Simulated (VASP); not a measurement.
# YHSe (P-6m2) in VASP: G0W0 quasiparticle levels with r2SCAN

Aim: the G0W0 quasiparticle levels of YHSe with r2SCAN.

All numbers are computed with VASP 6.6.1; they aren't measurements. Logs are shortened: lines on timing, memory, paths and dates and some standing lists are left out, and cuts for length are marked.

## 1. The cell of the first run

It takes space group P-6m2 (No. 187, hexagonal). Conventional cell: a = 3.839 Å, b = 3.839 Å, c = 3.919 Å, α = 90.00°, β = 90.00°, γ = 120.00°. Within 3.0 Å of Y (site symmetry -6m2) lie 3 H at 2.22 Å and 6 Se at 2.96 Å. Within 3.0 Å of H (site symmetry -6m2) lie 3 Y at 2.22 Å and 6 Se at 2.96 Å. Se (site symmetry -6m2) has 6 H at 2.96 Å and 6 Y at 2.96 Å and 8 Se at 3.84 to 3.92 Å within 4.0 Å.

## 2. G0W0 quasiparticle levels, r2SCAN

POSCAR reads:

```
YHSe
1.0
    3.8389301533      0.0000000000      0.0000000000
   -1.9194650767      3.3246110361      0.0000000000
    0.0000000000      0.0000000000      3.9187510057
Y H Se
1 1 1
Direct
    0.0000000000      0.0000000000      0.0000000000
    0.3333333333      0.6666666667      0.0000000000
    0.6666666667      0.3333333333      0.5000000000
```

INCAR.step1 reads:

```
  PREC = Accurate
  ENCUT = 500
  EDIFF = 1E-8
  ISMEAR = 0
  SIGMA = 0.01
  LREAL = False
  LASPH = True
  NELM = 100
  ALGO = Normal
  LWAVE = True
  LCHARG = False
  METAGGA = R2SCAN
  LMIXTAU = True
```

INCAR.step2 reads:

```
  PREC = Accurate
  ENCUT = 500
  EDIFF = 1E-8
  ISMEAR = 0
  SIGMA = 0.01
  LREAL = False
  LASPH = True
  NELM = 1
  ALGO = Exact
  LWAVE = True
  LCHARG = False
  METAGGA = R2SCAN
  LMIXTAU = True
  NBANDS = 197
  LOPTICS = True
  ISTART = 1
```

INCAR.step3 reads:

```
  PREC = Accurate
  ENCUT = 500
  EDIFF = 1E-8
  ISMEAR = 0
  SIGMA = 0.01
  LREAL = False
  LASPH = True
  ALGO = EVGW0
  LWAVE = False
  LCHARG = False
  METAGGA = R2SCAN
  LMIXTAU = True
  NELMGW = 1
  NBANDS = 197
  ENCUTGW = 140.0
  NOMEGA = 96
  PRECFOCK = Fast
  ISTART = 1
  NBANDSGW = 17
  OMEGAMAX = 20
```

KPOINTS reads:

```
regular mesh
0
Gamma
  6 6 4
```

Potentials or basis: VASP PAW PBE potentials, release 64 (Y_sv_GW, H_GW, Se_GW).

Command:

```
$ cat potpaw_PBE.64/Y_sv_GW/POTCAR potpaw_PBE.64/H_GW/POTCAR potpaw_PBE.64/Se_GW/POTCAR > POTCAR
$ cp INCAR.step1 INCAR
$ mpirun -np 1 vasp_std > vasp.out
$ cp INCAR.step2 INCAR
$ mpirun -np 1 vasp_std > vasp.out
$ cp INCAR.step3 INCAR
$ mpirun -np 1 vasp_std > vasp.out
```

OUTCAR:

```text
PREC = Accurate
   ENCUT = 500
   EDIFF = 1E-8
   ISMEAR = 0
   LREAL = False
   LASPH = True
   METAGGA = R2SCAN
   NELMGW = 1
   ENCUTGW = 140.0
   PRECFOCK = Fast
   ISTART = 1

 ion  position               nearest neighbor table
   1  0.000  0.000  0.000-
   2  0.333  0.667  0.000-
   3  0.667  0.333  0.500-

  LATTYP: Found a hexagonal cell.
 ALAT       =     3.8389301533
 C/A-ratio  =     1.0207924732

  Lattice vectors:

 A1 = (   3.8389301533,   0.0000000000,   0.0000000000)
 A2 = (  -1.9194650767,   3.3246110361,   0.0000000000)
 A3 = (   0.0000000000,   0.0000000000,   3.9187510057)

Analysis of symmetry for initial positions (statically):
=====================================================================
 Subroutine PRICEL returns:
 Original cell was already a primitive cell.

 Routine SETGRP: Setting up the symmetry group for a
 hexagonal supercell.

 Subroutine GETGRP returns: Found 12 space group operations
 (whereof 12 operations were pure point group operations)
 out of a pool of 24 trial point group operations.

The static configuration has the point symmetry D_3h.

Analysis of symmetry for dynamics (positions and initial velocities):
=====================================================================
 Subroutine PRICEL returns:
 Original cell was already a primitive cell.

 Routine SETGRP: Setting up the symmetry group for a
 hexagonal supercell.

 Subroutine GETGRP returns: Found 12 space group operations
 (whereof 12 operations were pure point group operations)
 out of a pool of 24 trial point group operations.

The dynamic configuration has the point symmetry D_3h.

 Subroutine INISYM returns: Found 12 space group operations
 (whereof 12 operations are pure point group operations),
 and found     1 'primitive' translations

----------------------------------------------------------------------------------------

                                     Primitive cell

  volume of cell :      50.0148

  direct lattice vectors                    reciprocal lattice vectors
     3.838930153  0.000000000  0.000000000     0.260489241  0.150393533  0.000000000
    -1.919465077  3.324611036  0.000000000     0.000000000  0.300787066  0.000000000
     0.000000000  0.000000000  3.918751006     0.000000000  0.000000000  0.255183348

  length of vectors
     3.838930153  3.838930153  3.918751006     0.300787066  0.300787066  0.255183348

  position of ions in fractional coordinates (direct lattice)
     0.000000000  0.000000000  0.000000000
     0.333333333  0.666666667  0.000000000
     0.666666667  0.333333333  0.500000000

  ion indices of the primitive-cell ions
   primitive index   ion index
                 1           1
                 2           2
                 3           3

----------------------------------------------------------------------------------------

 KPOINTS: regular mesh

Automatic generation of k-mesh.
 Grid dimensions read from file:
 generate k-points for:    6    6    4

 Generating k-lattice:

  Cartesian coordinates                     Fractional coordinates (reciprocal lattice)
     0.043414873  0.025065589  0.000000000     0.166666667  0.000000000  0.000000000
     0.000000000  0.050131178  0.000000000     0.000000000  0.166666667  0.000000000
     0.000000000  0.000000000  0.063795837     0.000000000  0.000000000  0.250000000

  Length of vectors
     0.050131178  0.050131178  0.063795837

  Shift w.r.t. Gamma in fractional coordinates (k-lattice)
     0.000000000  0.000000000  0.000000000

 Subroutine IBZKPT returns following result:
 ===========================================

 Found     21 irreducible k-points:

 Following reciprocal coordinates:
            Coordinates               Weight
  0.000000  0.000000  0.000000      1.000000
  0.166667 -0.000000  0.000000      6.000000
  0.333333 -0.000000  0.000000      6.000000
  0.500000 -0.000000  0.000000      3.000000
  0.166667  0.166667  0.000000      6.000000
  0.333333  0.166667  0.000000     12.000000
[... 13 lines left out ...]
  0.333333  0.166667  0.500000     12.000000
  0.333333  0.333333  0.500000      2.000000
   k-points           NKPTS =     21   k-points in BZ     NKDIM =    144   number of bands    NBANDS=    197
   number of dos      NEDOS =    301   number of ions     NIONS =      3
   total plane-waves  NPLWV =  23520
   dimension x,y,z NGX =    28 NGY =   28 NGZ =   30
   dimension x,y,z NGXF=    56 NGYF=   56 NGZF=   60
   ions per type =               1   1   1
   NGX,Y,Z   is equivalent  to a cutoff of  12.13, 12.13, 12.73 a.u.
   NGXF,Y,Z  is equivalent  to a cutoff of  24.25, 24.25, 25.45 a.u.
 SYSTEM =  unknown system
   PREC   = accura    normal or accurate (medium, high low for compatibility)
   ISTART =      1    job   : 0-new  1-cont  2-samecut
   ICHARG =      0    charge: 1-file 2-atom 10-const
   ISPIN  =      1    spin polarized calculation?
   LNONCOLLINEAR =      F non collinear calculations
   LSORBIT =      F    spin-orbit coupling
   LASPH  =      T    aspherical Exc in radial PAW
   ENCUT  =  500.0 eV  36.75 Ry    6.06 a.u.   7.00  7.00  7.14*2*pi/ulx,y,z
   NELM   =     60;   NELMIN=  2; NELMDL=  0     # of ELM steps
   EDIFF  = 0.1E-07   stopping-criterion for ELM
   LREAL  =      F    real-space projection
   EDIFFG = 0.1E-06   stopping-criterion for IOM
   NSW    =      0    number of steps for IOM
   IBRION =     -1    ionic relax: 0-MD 1-quasi-New 2-CG
   NFREE  =      0    steps in history (QN), initial steepest desc. (CG)
   ISIF   =      0    stress and relaxation
   ISYM   =      3    0-nonsym 1-usesym 2-fastsym
   POTIM  = 0.5000    time-step for ionic-motion
   TEBEG  =    0.0;   TEEND  =   0.0 temperature during run
   PSTRESS=    0.0 pullay stress
   NELECT =      18.0000    total number of electrons
   NUPDOWN=      -1.0000    fix difference up-down
   EMIN   =  10.00;   EMAX   =-10.00  energy-range for DOS
   EFERMI =   0.00;   METHOD = LEGACY
   ISMEAR =     0;   SIGMA  =   0.01  broadening in eV -4-tet -1-fermi 0-gaus
   EFERMI_NEDOS =   21; number of points for ismear=-14 and -15
   IALGO  =     38    algorithm
   IMIX   =      4    mixing-type and parameters
     AMIX     =   0.40;   BMIX     =  1.00
     AMIX_MAG =   1.60;   BMIX_MAG =  1.00
  volume/ion in A,a.u.               =      16.67       112.51
  Fermi-wavevector in a.u.,A,eV,Ry     =   1.164482  2.200552 18.449748  1.356018
  Thomas-Fermi vector in A             =   2.301019
   LORBIT       =      0    0 simple, 1 ext, 2 COOP (PROOUT), +10 PAW based schemes
   METAGGA = R2SCAN    functional components
   LHFCALC =     T    Hartree Fock is set to
   PRECFOCK=fast      Normal, Fast or Accurate (Low or Medium for compatibility)
   ENCUT4O =  -1.0   cutoff for four orbital integrals eV
   NKREDX  =     1    reduce k-point grid by
   NKREDY  =     1    reduce k-point grid by
   NKREDZ  =     1    reduce k-point grid by
   AEXX    =    1.0000 exact exchange contribution
   HFSCREEN=    0.0000 screening length (either q_TF or 0.3 A-1)
   HFSCREENC=   0.0000 screening length for correlation (either q_TF or 0.3 A-1)
   ENCUTFOCK=  -1.0 apply spherical cutoff to Coloumb kernel
   IVDW    =     0    specifies the selected vdW correction
   LEPSILON=     F    determine dielectric tensor
   LRPA    =     F    only Hartree local field effects (RPA)
   LRPAFORCE           =     F    calculate RPA forces
   ENCUTGW             = 140.0    cutoff for response function in eV
   ENCUTGWSOFT         = 112.0    soft cutoff for Coulomb kernel in GW response function in eV
   ENCUTLF             =  -1.0    cutoff for local field effects
   NELMGW              =     1    number of iterations in solving QP/BSE equation
   NELMHF              =     1    number of iterations in the inner HF iteration
   NKREDLFX            =     1    NKREDLFY  =   1   NKREDLFZ  =   1
 non-spin polarized calculation
 Gauss-broadening in eV      SIGMA  =   0.01
  energy-cutoff  :      500.00
  volume of cell :       50.01
 maximum number of plane-waves:      1282
 NGX is ok and might be reduce to    28
  NGX = 16; NGY = 16; NGZ = 16
   NGX = 13   NGY = 13   NGZ = 15
 maximum number of plane-waves:       199

 QP shifts <psi_nk| G(iteration)W_0 |psi_nk>: iteration 1
 for sc-GW calculations column KS-energies equals QP-energies in previous step
 and V_xc(KS)=  KS-energies - (<T + V_ion + V_H > + <T+V_H+V_ion>^1  + <V_x>^1)

 k-point   1 :       0.0000    0.0000    0.0000
  band No.  KS-energies  QP-energies   sigma(KS)   V_xc(KS)     V^pw_x(r,r')   Z            occupation Imag(sigma)

      1     -37.8143     -37.6083     -20.6151     -20.9547     -31.8742       0.6064       2.0000       0.6960
      2     -17.1261     -17.8937     -19.7608     -18.6845     -25.2264       0.7132       2.0000       0.2600
      3     -17.0169     -17.7812     -19.8404     -18.7731     -25.2869       0.7161       2.0000       0.2595
      4     -17.0169     -17.7812     -19.8404     -18.7731     -25.2869       0.7161       2.0000       0.2595
      5      -7.8238      -7.9184     -13.4534     -13.3138     -19.9615       0.6779       2.0000       1.0478
      6       2.1497       1.5409     -12.7838     -11.9568     -15.3913       0.7361       2.0000       0.0846
[... 9 lines left out ...]
     16      15.4553      15.4629      -9.9682      -9.9780      -4.8233       0.7763       0.0000      -0.2039
     17      15.4553      15.4629      -9.9682      -9.9780      -4.8233       0.7763       0.0000      -0.2039

 k-point   2 :       0.1667   -0.0000    0.0000
  band No.  KS-energies  QP-energies   sigma(KS)   V_xc(KS)     V^pw_x(r,r')   Z            occupation Imag(sigma)

      1     -37.8094     -37.6012     -20.6192     -20.9619     -31.8759       0.6077       2.0000       0.6992
      2     -17.1153     -17.8811     -19.7689     -18.6972     -25.2271       0.7146       2.0000       0.2550
      3     -17.1018     -17.8640     -19.7389     -18.6729     -25.2553       0.7151       2.0000       0.3085
      4     -17.0329     -17.7991     -19.8262     -18.7563     -25.2796       0.7161       2.0000       0.2636
      5      -7.6003      -7.6983     -13.6027     -13.4592     -19.9909       0.6829       2.0000       0.9975
      6       1.7666       1.1639     -12.7282     -11.9022     -15.5210       0.7297       2.0000       0.0959
[... 9 lines left out ...]
     16      15.8433      15.8018     -10.1626     -10.1092      -4.8273       0.7784       0.0000      -0.2721
     17      16.3565      16.3540     -10.1588     -10.1556      -4.8104       0.7763       0.0000      -0.2753

 k-point   3 :       0.3333   -0.0000    0.0000
  band No.  KS-energies  QP-energies   sigma(KS)   V_xc(KS)     V^pw_x(r,r')   Z            occupation Imag(sigma)

      1     -37.7997     -37.5870     -20.6272     -20.9760     -31.8795       0.6098       2.0000       0.7056
      2     -17.2648     -18.0271     -19.5538     -18.4902     -25.1979       0.7168       2.0000       0.4000
      3     -17.0934     -17.8544     -19.7851     -18.7228     -25.2297       0.7163       2.0000       0.2437
      4     -17.0647     -17.8333     -19.7980     -18.7233     -25.2649       0.7152       2.0000       0.2717
      5      -7.1279      -7.2245     -13.9092     -13.7697     -20.0596       0.6925       2.0000       0.8997
      6       0.8514       0.2560     -12.3786     -11.5444     -15.5343       0.7136       2.0000       0.1340
[... 9 lines left out ...]
     16      15.9687      16.0489     -10.6334     -10.7379      -5.0745       0.7680       0.0000      -0.3106
     17      16.2825      16.3105     -10.6843     -10.7207      -5.0799       0.7689       0.0000      -0.3351

 k-point   4 :       0.5000   -0.0000    0.0000
  band No.  KS-energies  QP-energies   sigma(KS)   V_xc(KS)     V^pw_x(r,r')   Z            occupation Imag(sigma)

      1     -37.7944     -37.5796     -20.6314     -20.9821     -31.8811       0.6126       2.0000       0.7088
      2     -17.3430     -18.1034     -19.4677     -18.4062     -25.1712       0.7163       2.0000       0.4432
      3     -17.0815     -17.8462     -19.7887     -18.7214     -25.2444       0.7165       2.0000       0.2565
      4     -17.0815     -17.8462     -19.7887     -18.7214     -25.2444       0.7165       2.0000       0.2565
      5      -6.8742      -6.9636     -14.0737     -13.9450     -20.1056       0.6952       2.0000       0.8492
      6       0.4217      -0.1766     -12.2144     -11.3696     -15.5501       0.7083       2.0000       0.1592
[... 310 lines left out ...]
      2     -17.2732     -18.0211     -19.5481     -18.4980     -25.1515       0.7122       2.0000       0.3404
      3     -17.1705     -17.9493     -19.6985     -18.6094     -25.2354       0.7151       2.0000       0.3307
      4     -17.0532     -17.8165     -19.8018     -18.7373     -25.2622       0.7171       2.0000       0.2653
      5      -6.9020      -6.9934     -14.0225     -13.8916     -20.0717       0.6984       2.0000       0.8671
      6       0.7070       0.0962     -12.5519     -11.6990     -15.6795       0.7163       2.0000       0.1222
[... 9 lines left out ...]
     16      14.4926      14.4724     -10.2330     -10.2067      -5.0034       0.7670       0.0000      -0.1913
     17      16.0543      16.1265     -10.6770     -10.7720      -5.1111       0.7597       0.0000      -0.2892

 k-point  20 :       0.3333    0.1667    0.5000
  band No.  KS-energies  QP-energies   sigma(KS)   V_xc(KS)     V^pw_x(r,r')   Z            occupation Imag(sigma)

      1     -37.7868     -37.5702     -20.6393     -20.9904     -31.8829       0.6169       2.0000       0.7146
      2     -17.2528     -18.0465     -19.6337     -18.5249     -25.2146       0.7158       2.0000       0.3709
      3     -17.2359     -18.0065     -19.6340     -18.5528     -25.1745       0.7127       2.0000       0.3075
      4     -17.0999     -17.8648     -19.7566     -18.6878     -25.2406       0.7156       2.0000       0.2817
      5      -6.8412      -6.9198     -13.9610     -13.8487     -20.0259       0.6998       2.0000       0.8657
      6       1.7787       1.1668     -12.7401     -11.9177     -15.3088       0.7440       2.0000       0.0795
[... 9 lines left out ...]
     16      14.0410      14.1208     -10.3090     -10.4133      -5.1887       0.7657       0.0000      -0.1524
     17      16.4707      16.4421     -10.7838     -10.7468      -5.2178       0.7740       0.0000      -0.3525

 k-point  21 :       0.3333    0.3333    0.5000
  band No.  KS-energies  QP-energies   sigma(KS)   V_xc(KS)     V^pw_x(r,r')   Z            occupation Imag(sigma)

      1     -37.7836     -37.5677     -20.6423     -20.9919     -31.8831       0.6175       2.0000       0.7165
      2     -17.2234     -18.0035     -19.6642     -18.5708     -25.1824       0.7135       2.0000       0.2971
      3     -17.2077     -17.9990     -19.6834     -18.5809     -25.2446       0.7177       2.0000       0.3644
      4     -17.1890     -17.9656     -19.6706     -18.5845     -25.1978       0.7150       2.0000       0.3121
      5      -6.8148      -6.8893     -13.9506     -13.8439     -20.0167       0.6990       2.0000       0.8626
      6       1.8393       1.2705     -12.0770     -11.3058     -14.5110       0.7376       2.0000       0.0855
[... 9 lines left out ...]
     16      14.7752      14.7050      -9.2776      -9.1888      -4.5228       0.7914       0.0000      -0.1391
     17      15.7010      15.6028      -9.9573      -9.8314      -4.6331       0.7805       0.0000      -0.2736
```

It took 23 min on 1 thread of Intel Xeon 6975P-C (Granite Rapids), shared host; peak memory 1.1 GiB.

Results:

```yaml
Quasiparticle_gap: 2.63 eV
Least_direct_quasiparticle_gap: 3.16 eV
Band_gap_of_the_starting_levels_on_the_mesh: 2.06 eV
Least_direct_gap_of_the_starting_levels_on_the_mesh: 2.33 eV
```

Caveat: the k points lie up to 0.40 Å⁻¹ apart; bands, screening cutoff and mesh are small and nothing is extrapolated, so the quasiparticle values aren't converged.
